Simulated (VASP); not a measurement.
# CSO (R3m) in VASP: a series of runs, part 2 of 2

VASP 6.6.1. Earlier steps stand in the parts before.

### Step 4. Relaxation of cell and atoms, LDA, target pressure 5 GPa, at which the enthalpy is minimised

INCAR

```
  PREC = Accurate
  ENCUT = 600
  EDIFF = 1E-6
  ISMEAR = 0
  SIGMA = 0.03
  LREAL = False
  LASPH = True
  NELM = 80
  ALGO = Normal
  ISIF = 3
  LWAVE = False
  LCHARG = False
  GGA = CA
  IBRION = 2
  NSW = 90
  EDIFFG = -0.01
  PSTRESS = 50.0
```

KPOINTS

```
regular mesh
0
Gamma
  7 7 7
```

POSCAR

```
CSO
1.0
    3.2939890256      1.9017854507      2.0235195782
   -3.2939890256      1.9017854507      2.0235195782
    0.0000000000     -3.8035709013      2.0235195782
C S O
1 1 1
Direct
    0.7977030000      0.7977030000      0.7977030000
    0.5410040000      0.5410040000      0.5410040000
    0.9914930000      0.9914930000      0.9914930000
```

Potentials or basis: VASP PAW LDA potentials, release 64 (C, S, O).

Command:

```bash
cat potpaw_LDA.64/C/POTCAR potpaw_LDA.64/S/POTCAR potpaw_LDA.64/O/POTCAR > POTCAR
mpirun -np 1 vasp_std > vasp.out
```

OUTCAR:

```text
PREC = Accurate
   ENCUT = 600
   EDIFF = 1E-6
   ISMEAR = 0
   LREAL = False
   LASPH = True
   NELM = 80
   ISIF = 3
   GGA = CA
   IBRION = 2
   NSW = 90
   EDIFFG = -0.01
   PSTRESS = 50.0

 ion  position               nearest neighbor table
   1  0.798  0.798  0.798-   3 1.18   2 1.56
   2  0.541  0.541  0.541-   1 1.56
   3  0.991  0.991  0.991-   1 1.18

  LATTYP: Found a trigonal (rhomboedric) cell.
 ALAT       =     4.3083387848
 COS(alpha) =    -0.1691079086

  Lattice vectors:

 A1 = (   3.2939890256,   1.9017854507,   2.0235195782)
 A2 = (  -3.2939890256,   1.9017854507,   2.0235195782)
 A3 = (   0.0000000000,  -3.8035709013,   2.0235195782)

Analysis of symmetry for initial positions (statically):
[... 187 lines left out ...]
  external PRESSURE =     -72.2724489 kB  Pullay stress =      50.0000000 kB
[... 827 lines left out ...]
      1     -19.6101      2.00000
      2     -12.5922      2.00000
      3      -5.7976      2.00000
      4      -4.3328      2.00000
      5      -3.2120      2.00000
      6      -2.7322      2.00000
      7       0.9779      2.00000
      8       1.1634      2.00000
      9       5.6148      0.00000
     10       6.3943      0.00000
     11       9.0990      0.00000
     12      11.5357      0.00000

 [... further k-points ...]

[... ionic steps 4 to 28 ...]

--------------------------------------- Ionic step       29  -------------------------------------------

 number of electron      15.9999999 magnetization

------------------------ aborting loop because EDIFF is reached ----------------------------------------
[... 73 lines left out ...]
--------------------------------------- Ionic step       31  -------------------------------------------

 number of electron      15.9999999 magnetization

 Free energy of the ion-electron system (eV)
  ---------------------------------------------------
  ext. energy  EPLUGINS =         0.00000000
  ---------------------------------------------------
  free energy    TOTEN  =       -21.43573190 eV

  energy without entropy =      -21.43573190  energy(sigma->0) =      -21.43573190

 E-fermi :   1.4828     XC(G=0):  -9.9013

 val. band max:        1.3443129510   @ k =   0.4286   0.0000   0.0000
 cond. band min:       5.0259970817   @ k =   0.0000   0.0000   0.0000
 fundamental gap:      3.6816841307
 Fermi energy:         1.4827629907
[... 394 lines left out ...]
  energy  without entropy=      -21.4357318982  energy(sigma->0) =      -21.43573190

  enthalpy is  TOTEN    =       -20.0955421310 eV   P V=        1.3401897671

 reached required accuracy - stopping structural energy minimisation
```

CONTCAR:

```text
CSO
   1.00000000000000
     2.6225342560940024    1.5141208587756334    1.8024943544079308
    -2.6225342560940024    1.5141208587756334    1.8024943544079308
    -0.0000000000000000   -3.0282417174513911    1.8024943543904135
  C               S               O
     1     1     1
Direct
     0.7993842212227438    0.7993842212227438    0.7993842212227479
     0.5148429594756843    0.5148429594756843    0.5148429594756883
     0.0159728193015698    0.0159728193015698    0.0159728193015622

  0.00000000E+00  0.00000000E+00  0.00000000E+00
  0.00000000E+00  0.00000000E+00  0.00000000E+00
  0.00000000E+00  0.00000000E+00  0.00000000E+00
```

It took 12 min on 1 thread of Intel Xeon Platinum 8375C at 2.90GHz (Ice Lake), shared host; peak memory 0.21 GiB.

What came out:

```yaml
Free_energy: -21.4357 eV
Relaxed_volume: 14.31 Å³/atom
Relaxed_cell: a = 3.524 Å, b = 3.524 Å, c = 3.524 Å, α = 96.18°, β = 96.18°, γ = 96.18°
Space_group_after_relaxing_to_0.05_Å: R3m (No. 160)
Energy_change_on_relaxing_the_enthalpy_is_what_falls: -6.1 meV/atom
Ionic_steps: 31
Pressure_after_relaxing: 5.0 GPa
Largest_force_after_relaxing: 0.007 eV/Å
Band_gap_on_the_k_mesh: 3.68 eV, indirect (least direct gap 3.82 eV)
```

Forces in eV/Å, atoms in the order of the input:
```
C    0.000  0.000 -0.004
S    0.000  0.000 -0.003
O    0.000  0.000  0.007
```

Step by step:
```
step  energy change (eV)  largest force (eV/Å)  pressure (GPa)  volume (Å³)
   1              0.0000                0.7100           -2.23        76.06
   2              1.3754               19.3489           25.87        64.13
   3              0.0047                2.1572            1.77        73.29
   4              0.0010                3.4097            1.78        66.41
   5              0.0808                6.3460            2.40        62.00
   6              0.0637                6.1940            2.35        60.84
   7              0.0184                5.7255            2.24        57.46
   8             -0.0354                4.8090            2.67        51.07
   9              0.1527                2.8559            8.65        39.66
  10              0.0440                3.4231            6.10        42.57
  11              0.0643                3.2955            6.61        41.88
  12             -0.0028                1.2995            6.19        42.77
  13             -0.0254                0.5227            6.09        43.29
  14             -0.0289                0.2850            5.20        43.34
  15             -0.0301                0.2082            4.64        43.36
  16             -0.0299                0.0665            4.68        43.35
  17             -0.0297                0.0777            4.70        43.34
  18             -0.0292                0.0749            4.71        43.32
  19             -0.0275                0.0644            4.74        43.26
  20             -0.0241                0.0444            4.81        43.14
  21             -0.0168                0.0212            4.99        42.90
  22             -0.0161                0.0208            4.98        42.87
  23             -0.0148                0.0262            5.01        42.83
  24             -0.0156                0.0222            5.00        42.86
  25             -0.0153                0.0732            5.21        42.85
  26             -0.0155                0.0122            5.08        42.86
  27             -0.0162                0.0138            5.04        42.87
  28             -0.0178                0.0402            4.96        42.93
  29             -0.0180                0.0271            4.99        42.93
  30             -0.0185                0.0146            5.01        42.95
  31             -0.0184                0.0074            4.99        42.94
```

Final structure:
```xyz
3
Lattice="2.6225 1.5141 1.8025 -2.6225 1.5141 1.8025 0.0000 -3.0282 1.8025" Properties=species:S:1:pos:R:3 pbc="T T T"
C     0.0000    0.0000    4.3227
S     0.0000    0.0000    2.7840
O     0.0000    0.0000    0.0864
```

Caveat: the cell is relaxed towards a set pressure, so the enthalpy falls and the energy may rise; the standard files for N, O and F lose accuracy on very short bonds; the volume moved by over 15 % at a fixed basis, so the end points are rough; an odd mesh through Γ misses points on the zone boundary, where band edges often lie.

### Step 5. Relaxation of cell and atoms, LDA, target pressure 5 GPa, at which the enthalpy is minimised

This run uses another cell than the first one, of 14.31 Å³/atom, 0.565 times its volume.

INCAR: that of step 4 with these lines changed.

```diff
@@ -2,3 +2,3 @@
   ENCUT = 600
-  EDIFF = 1E-6
+  EDIFF = 1E-7
   ISMEAR = 0
@@ -15,3 +15,3 @@
   NSW = 90
-  EDIFFG = -0.01
+  EDIFFG = -0.005
   PSTRESS = 50.0
```

KPOINTS is that of step 4.

POSCAR

```
CSO                                     
1.0
    2.6225342561      1.5141208588      1.8024943544
   -2.6225342561      1.5141208588      1.8024943544
   -0.0000000000     -3.0282417175      1.8024943544
  C               S               O             
     1     1     1
Direct
     0.7993842212227438    0.7993842212227438    0.7993842212227479
     0.5148429594756843    0.5148429594756843    0.5148429594756883
     0.0159728193015698    0.0159728193015698    0.0159728193015622
```

Command:

```bash
cat potpaw_LDA.64/C/POTCAR potpaw_LDA.64/S/POTCAR potpaw_LDA.64/O/POTCAR > POTCAR
mpirun -np 1 vasp_std > vasp.out
```

Run time: 2.1 min. Hardware: 1 thread of Intel Xeon Platinum 8375C at 2.90GHz (Ice Lake), shared host; peak memory 0.15 GiB.

It converged, with:

```yaml
Free_energy: -21.3964 eV
Relaxed_volume: 14.23 Å³/atom
Relaxed_cell: a = 3.517 Å, b = 3.517 Å, c = 3.517 Å, α = 96.13°, β = 96.13°, γ = 96.13°
Space_group_after_relaxing_to_0.05_Å: R3m (No. 160)
Energy_change_on_relaxing_the_enthalpy_is_what_falls: +2.4 meV/atom
Ionic_steps: 10
Pressure_after_relaxing: 5.0 GPa
Band_gap_on_the_k_mesh: 3.66 eV, indirect (least direct gap 3.80 eV)
```

Forces in eV/Å, atoms in the order of the input:
```
C    0.000  0.000  0.002
S    0.000  0.000 -0.002
O    0.000  0.000  0.000
```

Step by step:
```tsv
step	energy change (eV)	largest force (eV/Å)	pressure (GPa)	volume (Å³)
1	0.0000	0.0196	4.85	42.94
2	0.0026	0.0688	4.74	42.86
3	0.0027	0.0720	4.73	42.86
4	0.0032	0.0637	4.75	42.84
5	0.0047	0.0383	4.82	42.79
6	0.0077	0.0364	4.98	42.69
7	0.0071	0.0255	4.96	42.71
8	0.0070	0.0231	4.95	42.71
9	0.0071	0.0142	4.96	42.71
10	0.0073	0.0024	5.00	42.70
```

Final structure:
```
C S O
1.0
     2.61653    1.51065    1.80068
    -2.61653    1.51065    1.80068
     0.00000   -3.02130    1.80068
C S O
1 1 1
Cartesian
  0.0000 0.0000 4.3183
  0.0000 0.0000 2.7797
  0.0000 0.0000 0.0877
```

Levels at points of the mesh, in eV from the valence-band top:
```tsv
k point	band 5	band 6	band 7	band 8	band 9	band 10	band 11	band 12
(0.00, 0.00, 0.00)	-4.38	-3.75	-0.55	-0.55	3.66	3.66	6.37	9.57
```

Caveat: the cell is relaxed towards a set pressure, so the enthalpy falls and the energy may rise; the standard files for N, O and F lose accuracy on very short bonds; an odd mesh through Γ misses points on the zone boundary, where band edges often lie.

### Step 6. Relaxation of cell and atoms, LDA, target pressure 2.7 GPa, at which the enthalpy is minimised

INCAR

```
  PREC = Accurate
  ENCUT = 600
  EDIFF = 1E-6
  ISMEAR = 0
  SIGMA = 0.03
  LREAL = F
  LASPH = T
  NELM = 80
  ALGO = Normal
  ISIF = 3
  LWAVE = F
  LCHARG = F
  GGA = CA
  IBRION = 2
  NSW = 90
  EDIFFG = -0.01
  PSTRESS = 27.0
```

KPOINTS is that of step 5.

POSCAR

```
CSO
1.0
    3.2939890256      1.9017854507      2.0235195782
   -3.2939890256      1.9017854507      2.0235195782
    0.0000000000     -3.8035709013      2.0235195782
C S O
1 1 1
Direct
    0.7977030000      0.7977030000      0.7977030000
    0.5410040000      0.5410040000      0.5410040000
    0.9914930000      0.9914930000      0.9914930000
```

Potentials or basis: VASP PAW LDA potentials, release 64 (C, S, O).

Command:

```bash
cat potpaw_LDA.64/C/POTCAR potpaw_LDA.64/S/POTCAR potpaw_LDA.64/O/POTCAR > POTCAR
mpirun -np 1 vasp_std > vasp.out
```

Run time: 3.8 min. Hardware: 1 thread of Intel Xeon 6975P-C (Granite Rapids), shared host; peak memory 0.21 GiB.

It converged, with:

| Item | Value |
| --- | --- |
| Free energy | -21.5083 eV |
| Relaxed volume | 15.34 Å³/atom |
| Relaxed cell | a = 3.610 Å, b = 3.610 Å, c = 3.610 Å, α = 96.65°, β = 96.65°, γ = 96.65° |
| Space group after relaxing (to 0.05 Å) | R3m (No. 160) |
| Energy change on relaxing (the enthalpy is what falls) | -30.3 meV/atom |
| Ionic steps | 28 |
| Pressure after relaxing | 2.7 GPa |
| Largest force after relaxing | 0.006 eV/Å |
| Band gap on the k mesh | 3.90 eV, indirect (least direct gap 4.05 eV) |

Forces in eV/Å, atoms in the order of the input:
```
C    0.000  0.000  0.006
S    0.000  0.000 -0.005
O    0.000  0.000 -0.001
```

Stress tensor (GPa, compression positive):
```
2.79 0.00 0.00
0.00 2.79 0.00
0.00 0.00 2.64
```

Step by step:
```
step  energy change (eV)  largest force (eV/Å)  pressure (GPa)  volume (Å³)
   1              0.0000                0.7100           -2.23        76.06
   2              0.8645               15.0365           18.46        67.78
   3             -0.0080                1.1518            0.29        74.52
   4              0.0165                4.0741            0.75        67.91
   5              0.0119                3.8757            0.71        68.17
   6              0.0054                3.8845            0.76        67.26
   7             -0.0136                3.8913            0.90        64.55
   8             -0.0458                3.8921            1.45        59.35
   9             -0.0541                3.7871            4.13        49.77
  10              0.7082                2.8727           26.97        33.69
  11             -0.0174                3.6791            6.68        47.35
  12             -0.0987                0.6643            3.88        46.83
  13             -0.0996                0.6299            3.38        46.72
  14             -0.1020                0.0459            2.20        46.74
  15             -0.1020                0.0385            2.33        46.74
  16             -0.1016                0.0394            2.36        46.71
  17             -0.1005                0.0874            2.46        46.64
  18             -0.0981                0.2112            2.68        46.48
  19             -0.0979                0.2040            2.66        46.47
  20             -0.0974                0.1830            2.71        46.43
  21             -0.0963                0.1652            2.78        46.36
  22             -0.0940                0.1423            2.94        46.21
  23             -0.0891                0.2023            3.22        45.92
  24             -0.0916                0.1419            3.06        46.07
  25             -0.0913                0.0595            2.88        46.03
  26             -0.0909                0.0204            2.74        46.01
  27             -0.0909                0.0212            2.72        46.01
  28             -0.0909                0.0060            2.74        46.01
```

Final structure:
```
C S O
1.0
     2.69638    1.55676    1.82680
    -2.69638    1.55676    1.82680
     0.00000   -3.11351    1.82680
C S O
1 1 1
Direct
  0.79928 0.79928 0.79928
  0.51798 0.51798 0.51798
  0.01295 0.01295 0.01295
```

Levels at points of the mesh, in eV from the valence-band top:
```tsv
k point	band 5	band 6	band 7	band 8	band 9	band 10	band 11	band 12
(0.00, 0.00, 0.00)	-4.33	-3.80	-0.48	-0.48	3.90	3.90	6.14	9.40
```

Caveat: the cell is relaxed towards a set pressure, so the enthalpy falls and the energy may rise; the standard files for N, O and F lose accuracy on very short bonds; the volume moved by over 15 % at a fixed basis, so the end points are rough; an odd mesh through Γ misses points on the zone boundary, where band edges often lie.

### Step 7. The runs side by side

| level | potentials or basis | cell | target pressure | gap on the mesh (eV) | pressure (GPa) |
| --- | --- | --- | --- | --- | --- |
| PBEsol | VASP PAW PBE potentials, release 64 (C, S, O) | relaxed to 2.7 GPa | 2.7 GPa | 4.17 | 2.7 |
| LDA | VASP PAW LDA potentials, release 64 (C, S, O) | relaxed to 5 GPa | 5 GPa | 3.66 | 5.0 |
| LDA | VASP PAW LDA potentials, release 64 (C, S, O) | relaxed to 2.7 GPa | 2.7 GPa | 3.90 | 2.7 |

Alike in all rows: task relaxation of cell and atoms; no spin polarisation; k mesh 7 × 7 × 7; cutoff (eV) 600; smearing gaussian 0.03 eV.

Caveats: the cell is relaxed towards a set pressure, so the enthalpy falls and the energy may rise; the standard files for N, O and F lose accuracy on very short bonds; an odd mesh through Γ misses points on the zone boundary, where band edges often lie; the PAW data sets were made with another functional, which shifts forces and pressure a little (some runs); the volume moved by over 15 % at a fixed basis, so the end points are rough (some runs).

Total energies depend on the potentials used, so only differences within one code and one set of settings carry meaning.
